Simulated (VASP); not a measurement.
# Hf8Os7 (a cell with a defect) in VASP: further runs, part 2 of 2

VASP 6.6.1.

**3. Single point, PBE**

The input, INCAR:

```
PREC = Accurate
ENCUT = 520
EDIFF = 1E-7
ISMEAR = -1
SIGMA = 0.1
LREAL = Auto
LASPH = True
NELM = 80
ALGO = Fast
ISIF = 2
LWAVE = False
LCHARG = False
GGA = PE
NBANDS = 81
```

The input, KPOINTS:

```
Automatic mesh
0
Gamma
  2 2 2
```

The input, POSCAR:

```
Hf8Os7
1.0
    6.5240580000      0.0000000000      0.0000000000
    0.0000000000      6.5240580000      0.0000000000
    0.0000000000      0.0000000000      6.5240580000
Os Hf
7 8
Direct
    0.2504965468      0.2502322941      0.2538228507
    0.2504982328      0.2502292285      0.7432225465
    0.2504974665      0.7502307613      0.2610059567
    0.2504996124      0.7502326006      0.7334027380
    0.7504985394      0.2502327539      0.8728898486
    0.7504988460      0.7502301482      0.2538219311
    0.7504957804      0.7502316810      0.7432236194
    0.0076783499     -0.0069495090      0.0033177204
   -0.0068981606      0.0076259285      0.4993195953
    0.0076794228      0.5074128709      0.0033180269
   -0.0068975475      0.4928368203      0.4993243469
    0.4933175027     -0.0069488959      0.0033190999
    0.5078941665      0.0076266949      0.4993159166
    0.4933161232      0.5074116447      0.0033183335
    0.5078934001      0.4928352875      0.4993197485
```

Potentials or basis: VASP PAW PBE potentials, release 64 (Os, Hf_pv).

Started as:

```bash
cat potpaw_PBE.64/Os/POTCAR potpaw_PBE.64/Hf_pv/POTCAR > POTCAR
mpirun -np 1 vasp_std > vasp.out
```

OUTCAR:

```text
PREC = Accurate
   ENCUT = 520
   EDIFF = 1E-7
   ISMEAR = -1
   LREAL = Auto
   LASPH = True
   NELM = 80
   ISIF = 2
   GGA = PE

 ion  position               nearest neighbor table
   1  0.250  0.250  0.254-  13 2.81  15 2.81   9 2.81  11 2.81  10 2.83  14 2.83   8 2.83  12 2.83
                             2 3.19   3 3.26   3 3.26   2 3.33
   2  0.250  0.250  0.743-  11 2.80   9 2.80  15 2.80  13 2.80   8 2.86  12 2.86  14 2.86  10 2.86
                             1 3.19   4 3.26   4 3.26   1 3.33   5 3.37   5 3.37
   3  0.250  0.750  0.261-  10 2.80  14 2.80   8 2.80  12 2.80  13 2.84   9 2.84  15 2.84  11 2.84
                             4 3.08   1 3.26   6 3.26   6 3.26   1 3.26
   4  0.250  0.750  0.733-  11 2.82  15 2.82   9 2.82  13 2.82  12 2.85  14 2.85   8 2.85  10 2.85
                             3 3.08   7 3.26   2 3.26   2 3.26   7 3.26
   5  0.750  0.250  0.873-  10 2.52  14 2.52   8 2.52  12 2.52  11 3.31  15 3.31   9 3.31  13 3.31
                             7 3.37   2 3.37   2 3.37   7 3.37
   6  0.750  0.750  0.254-  13 2.81   9 2.81  15 2.81  11 2.81  10 2.83   8 2.83  14 2.83  12 2.83
                             7 3.19   3 3.26   3 3.26   7 3.33
   7  0.750  0.750  0.743-  11 2.80  15 2.80   9 2.80  13 2.80  12 2.86  14 2.86   8 2.86  10 2.86
                             6 3.19   4 3.26   4 3.26   6 3.33   5 3.37   5 3.37
   8  0.008  0.993  0.003-   5 2.52   3 2.80   6 2.83   1 2.83   4 2.85   2 2.86   7 2.86  10 3.17
                            12 3.17   9 3.24   9 3.29  12 3.36  10 3.36
   9  0.993  0.008  0.499-   2 2.80   7 2.80   6 2.81   1 2.81   4 2.82   3 2.84  13 3.17  11 3.17
                             8 3.24   8 3.29   5 3.31  11 3.36  13 3.36
  10  0.008  0.507  0.003-   5 2.52   3 2.80   6 2.83   1 2.83   4 2.85   7 2.86   2 2.86  14 3.17
                             8 3.17  11 3.24  11 3.29   8 3.36  14 3.36
  11  0.993  0.493  0.499-   7 2.80   2 2.80   6 2.81   1 2.81   4 2.82   3 2.84  15 3.17   9 3.17
                            10 3.24  10 3.29   5 3.31   9 3.36  15 3.36
  12  0.493  0.993  0.003-   5 2.52   3 2.80   6 2.83   1 2.83   4 2.85   7 2.86   2 2.86   8 3.17
                            14 3.17  13 3.24  13 3.29  14 3.36   8 3.36
  13  0.508  0.008  0.499-   7 2.80   2 2.80   6 2.81   1 2.81   4 2.82   3 2.84   9 3.17  15 3.17
                            12 3.24  12 3.29   5 3.31  15 3.36   9 3.36
  14  0.493  0.507  0.003-   5 2.52   3 2.80   1 2.83   6 2.83   4 2.85   7 2.86   2 2.86  10 3.17
[... 197 lines left out ...]

 E-fermi :   6.0863     XC(G=0): -12.2214

 val. band max:        6.0606446733   @ k =   0.0000   0.0000   0.0000
 cond. band min:       6.1380294220   @ k =   0.0000   0.0000   0.5000
 fundamental gap:      0.0773847487
 Fermi energy:         6.0863229602

 k-point     1 :       0.0000    0.0000    0.0000
  band No.  band energies     occupation
      1     -24.7418      2.00000
      2     -24.6549      2.00000
      3     -24.6549      2.00000
      4     -24.6374      2.00000
      5     -24.5875      2.00000
      6     -24.5256      2.00000
[... 487 lines left out ...]
     79       8.5148      0.00000
     80       8.5358      0.00000
 [bands above 80 left out]

------------------------ aborting loop because EDIFF is reached ----------------------------------------

  FORCE on cell =-STRESS in cart. coord.  units (eV):
  Direction    XX          YY          ZZ          XY          YZ          ZX
  --------------------------------------------------------------------------------------
  -------------------------------------------------------------------------------------
  Total        3.7798847      3.7798847     -6.0376129      0.0000000      0.0000000      0.0000000
  in kB       21.8089971     21.8089971    -34.8355286      0.0000000      0.0000000      0.0000000
  external PRESSURE =       2.9274885 kB  Pullay stress =       0.0000000 kB

 VOLUME and BASIS-vectors are now :
 -----------------------------------------------------------------------------
  energy-cutoff  :      520.00
  volume of cell :      277.69
      direct lattice vectors                 reciprocal lattice vectors
     6.524058000  0.000000000  0.000000000     0.153278834  0.000000000  0.000000000
     0.000000000  6.524058000  0.000000000     0.000000000  0.153278834  0.000000000
     0.000000000  0.000000000  6.524058000     0.000000000  0.000000000  0.153278834

 POSITION                                       TOTAL-FORCE (eV/Angst)
 -----------------------------------------------------------------------------------
      1.63425      1.63253      1.65595         0.000000     -0.000000      0.242274
      1.63426      1.63251      4.84883         0.000000     -0.000000      0.284489
      1.63426      4.89455      1.70282         0.000000     -0.000000      0.087017
      1.63427      4.89456      4.78476         0.000000     -0.000000      0.358026
      4.89630      1.63253      5.69478         0.000000     -0.000000     -4.688772
      4.89630      4.89455      1.65595         0.000000     -0.000000      0.242274
      4.89628      4.89456      4.84883         0.000000     -0.000000      0.284489
      0.05009      6.47872      0.02165        -0.298791      0.298791      0.467076
      6.47905      0.04975      3.25759         0.181277     -0.181277      0.330475
      0.05010      3.31039      0.02165        -0.298791     -0.298791      0.467076
      6.47906      3.21530      3.25762         0.181277      0.181277      0.330475
      3.21843      6.47872      0.02165         0.298791      0.298791      0.467076
      3.31353      0.04976      3.25757        -0.181277     -0.181277      0.330475
      3.21842      3.31038      0.02165         0.298791     -0.298791      0.467076
      3.31353      3.21529      3.25759        -0.181277      0.181277      0.330475
 -----------------------------------------------------------------------------------
    total drift:                                0.009512      0.023355      0.001472

  FREE ENERGIE OF THE ION-ELECTRON SYSTEM (eV)
  ---------------------------------------------------
  free  energy   TOTEN  =      -163.6968682139 eV

  energy  without entropy=     -163.4444224347  energy(sigma->0) =     -163.57064532
```

stdout:

```text
POSCAR found type information on POSCAR OsHf
 POSCAR found :  2 types and      15 ions
 scaLAPACK will be used
 LDA part: xc-table for (Slater+PW92), standard interpolation
 POSCAR, INCAR and KPOINTS ok, starting setup
 FFT: planning ... GRIDC
 FFT: planning ... GRID_SOFT
 FFT: planning ... GRID
 WAVECAR not read
 entering main loop
```

Run time: 2.9 min. Hardware: 1 thread of Intel Xeon 6975P-C (Granite Rapids), shared host; peak memory 0.41 GiB.

What came out:

```yaml
Free_energy: -163.6969 eV
Pressure: 0.3 GPa
Largest_force: 4.689 eV/Å
Band_gap_on_the_k_mesh: none (metal or under the smearing width)
```

Forces on the atoms (eV/Å):
```
Os   0.000  0.000  0.242
Os   0.000  0.000  0.284
Os   0.000  0.000  0.087
Os   0.000  0.000  0.358
Os   0.000  0.000 -4.689
Os   0.000  0.000  0.242
Os   0.000  0.000  0.284
Hf  -0.299  0.299  0.467
Hf   0.181 -0.181  0.330
Hf  -0.299 -0.299  0.467
Hf   0.181  0.181  0.330
Hf   0.299  0.299  0.467
Hf  -0.181 -0.181  0.330
Hf   0.299 -0.299  0.467
Hf  -0.181  0.181  0.330
```

Caveat: the k mesh is coarse (spacing up to 0.48 Å⁻¹), so the values aren't converged.

**4. Single point, PBE**

The input, INCAR:

```
  PREC = Accurate
  ENCUT = 520
  EDIFF = 1E-6
  ISMEAR = -1
  SIGMA = 0.1
  LREAL = Auto
  LASPH = True
  NELM = 80
  ALGO = Fast
  ISIF = 2
  LWAVE = False
  LCHARG = False
  GGA = PE
  NBANDS = 81
```

KPOINTS is that of step 3.

The input, POSCAR:

```
Hf8Os7
1.0
    6.5240580000      0.0000000000      0.0000000000
    0.0000000000      6.5240580000      0.0000000000
    0.0000000000      0.0000000000      6.5240580000
Os Hf
7 8
Direct
    0.2504847443      0.2502207982      0.2560124389
    0.2504856640      0.2502181924      0.7435548550
    0.2504853574      0.7502197252      0.2671679191
    0.2504870435      0.7502211047      0.7323992215
    0.7504867369      0.2502223309      0.9997834170
    0.7504865837      0.7502189588      0.2560113659
    0.7504839779      0.7502197252      0.7435560812
    0.0148277345     -0.0141220388     -0.0002167363
   -0.0102981917      0.0110026612      0.4997838768
    0.0148291140      0.5145634818     -0.0002164297
   -0.0102983450      0.4894367892      0.4997877088
    0.4861443598     -0.0141215789     -0.0002161232
    0.5112704393      0.0110034276      0.4997808113
    0.4861425205      0.5145624089     -0.0002167363
    0.5112692131      0.4894357162      0.4997838768
```

Potentials or basis: VASP PAW PBE potentials, release 64 (Os, Hf_pv).

Started as:

```bash
cat potpaw_PBE.64/Os/POTCAR potpaw_PBE.64/Hf_pv/POTCAR > POTCAR
mpirun -np 1 vasp_std > vasp.out
```

OUTCAR:

```text
PREC = Accurate
   ENCUT = 520
   EDIFF = 1E-6
   ISMEAR = -1
   LREAL = Auto
   LASPH = True
   NELM = 80
   ISIF = 2
   GGA = PE

 ion  position               nearest neighbor table
   1  0.250  0.250  0.256-  15 2.80  13 2.80   9 2.80  11 2.80  10 2.85  14 2.85   8 2.85  12 2.85
                             2 3.18   3 3.26   3 3.26   2 3.34
   2  0.250  0.250  0.744-  11 2.80   9 2.80  15 2.80  13 2.80   8 2.85  12 2.85  14 2.85  10 2.85
                             1 3.18   4 3.26   4 3.26   1 3.34
   3  0.250  0.750  0.267-  10 2.79  14 2.79   8 2.79  12 2.79  13 2.84   9 2.84  15 2.84  11 2.84
                             4 3.04   6 3.26   1 3.26   1 3.26   6 3.26
   4  0.250  0.750  0.732-  14 2.79  12 2.79  10 2.79   8 2.79  11 2.84   9 2.84  15 2.84  13 2.84
                             3 3.04   7 3.26   2 3.26   2 3.26   7 3.26
   5  0.750  0.250  1.000-  10 2.44  14 2.44   8 2.44  12 2.44
   6  0.750  0.750  0.256-  13 2.80   9 2.80  15 2.80  11 2.80  10 2.85   8 2.85  14 2.85  12 2.85
                             7 3.18   3 3.26   3 3.26   7 3.34
[... 723 lines left out ...]
  --------------------------------------------------------------------------------------
  -------------------------------------------------------------------------------------
  Total       11.0171480     11.0171480    -10.1805468      0.0000000     -0.0000000     -0.0000000
  in kB       63.5662112     63.5662112    -58.7392296      0.0000000     -0.0000000     -0.0000000
  external PRESSURE =      22.7977309 kB  Pullay stress =       0.0000000 kB

 VOLUME and BASIS-vectors are now :
 -----------------------------------------------------------------------------
  energy-cutoff  :      520.00
  volume of cell :      277.69
      direct lattice vectors                 reciprocal lattice vectors
     6.524058000  0.000000000  0.000000000     0.153278834  0.000000000  0.000000000
     0.000000000  6.524058000  0.000000000     0.000000000  0.153278834  0.000000000
     0.000000000  0.000000000  6.524058000     0.000000000  0.000000000  0.153278834

 POSITION                                       TOTAL-FORCE (eV/Angst)
 -----------------------------------------------------------------------------------
      1.63418      1.63246      1.67024        -0.000000      0.000000      0.017786
      1.63418      1.63244      4.85100        -0.000000      0.000000     -0.017786
      1.63418      4.89448      1.74302        -0.000000      0.000000     -0.000144
      1.63419      4.89449      4.77822        -0.000000      0.000000      0.000144
      4.89622      1.63246      6.52264        -0.000000      0.000000     -0.000000
      4.89622      4.89447      1.67023        -0.000000      0.000000      0.017786
      4.89620      4.89448      4.85100        -0.000000      0.000000     -0.017786
      0.09674      6.43192      6.52264         0.007161     -0.007161      0.000000
      6.45687      0.07178      3.26062         0.026697     -0.026697      0.000000
      0.09675      3.35704      6.52265         0.007161      0.007161     -0.000000
      6.45687      3.19311      3.26064         0.026697      0.026697      0.000000
      3.17163      6.43193      6.52265        -0.007161     -0.007161     -0.000000
      3.33556      0.07179      3.26060        -0.026697     -0.026697      0.000000
      3.17162      3.35704      6.52264        -0.007161      0.007161     -0.000000
      3.33555      3.19311      3.26062        -0.026697      0.026697     -0.000000
 -----------------------------------------------------------------------------------
    total drift:                                0.015430      0.038983     -0.005596

  FREE ENERGIE OF THE ION-ELECTRON SYSTEM (eV)
  ---------------------------------------------------
  free  energy   TOTEN  =      -161.2655409913 eV

  energy  without entropy=     -161.0795641034  energy(sigma->0) =     -161.17255255
```

OSZICAR:

```text
N       E                     dE             d eps       ncg     rms          rms(c)
DAV:   1     0.899334769113E+03    0.89933E+03   -0.69673E+04   972   0.162E+03
DAV:   2    -0.528895391684E+02   -0.95222E+03   -0.91603E+03   991   0.521E+02
DAV:   3    -0.160982253876E+03   -0.10809E+03   -0.10142E+03  1335   0.105E+02
[... 14 lines left out ...]
RMM:  18    -0.161265532264E+03   -0.93991E-05   -0.98112E-05  1087   0.894E-03    0.408E-03
RMM:  19    -0.161265536896E+03   -0.46324E-05   -0.46976E-05   853   0.486E-03    0.414E-03
RMM:  20    -0.161265539167E+03   -0.22704E-05   -0.24316E-05   734   0.338E-03    0.121E-03
RMM:  21    -0.161265540326E+03   -0.11595E-05   -0.12140E-05   646   0.235E-03    0.119E-03
RMM:  22    -0.161265540991E+03   -0.66505E-06   -0.69771E-06   577   0.176E-03
   1 F= -.16126554E+03 E0= -.16117255E+03  d E =-.185977E+00
```

stdout:

```text
POSCAR found type information on POSCAR OsHf
 POSCAR found :  2 types and      15 ions
 scaLAPACK will be used
 LDA part: xc-table for (Slater+PW92), standard interpolation
 POSCAR, INCAR and KPOINTS ok, starting setup
 FFT: planning ... GRIDC
 FFT: planning ... GRID_SOFT
 FFT: planning ... GRID
 WAVECAR not read
 entering main loop
```

It took 2.5 min on 1 thread of Intel Xeon 6975P-C (Granite Rapids), shared host; peak memory 0.4 GiB.

What came out:

- Free energy: -161.2655 eV
- Pressure: 2.3 GPa
- Largest force: 0.038 eV/Å
- Band gap on the k mesh: none (metal or under the smearing width)

Forces on the atoms (eV/Å):
```
Os   0.000  0.000  0.018
Os   0.000  0.000 -0.018
Os   0.000  0.000  0.000
Os   0.000  0.000  0.000
Os   0.000  0.000  0.000
Os   0.000  0.000  0.018
Os   0.000  0.000 -0.018
Hf   0.007 -0.007  0.000
Hf   0.027 -0.027  0.000
Hf   0.007  0.007  0.000
Hf   0.027  0.027  0.000
Hf  -0.007 -0.007  0.000
Hf  -0.027 -0.027  0.000
Hf  -0.007  0.007  0.000
Hf  -0.027  0.027  0.000
```

Stress tensor (GPa, compression positive):
```
 6.36  0.00  0.00
 0.00  6.36  0.00
 0.00  0.00 -5.87
```

Caveat: the k mesh is coarse (spacing up to 0.48 Å⁻¹), so the values aren't converged.
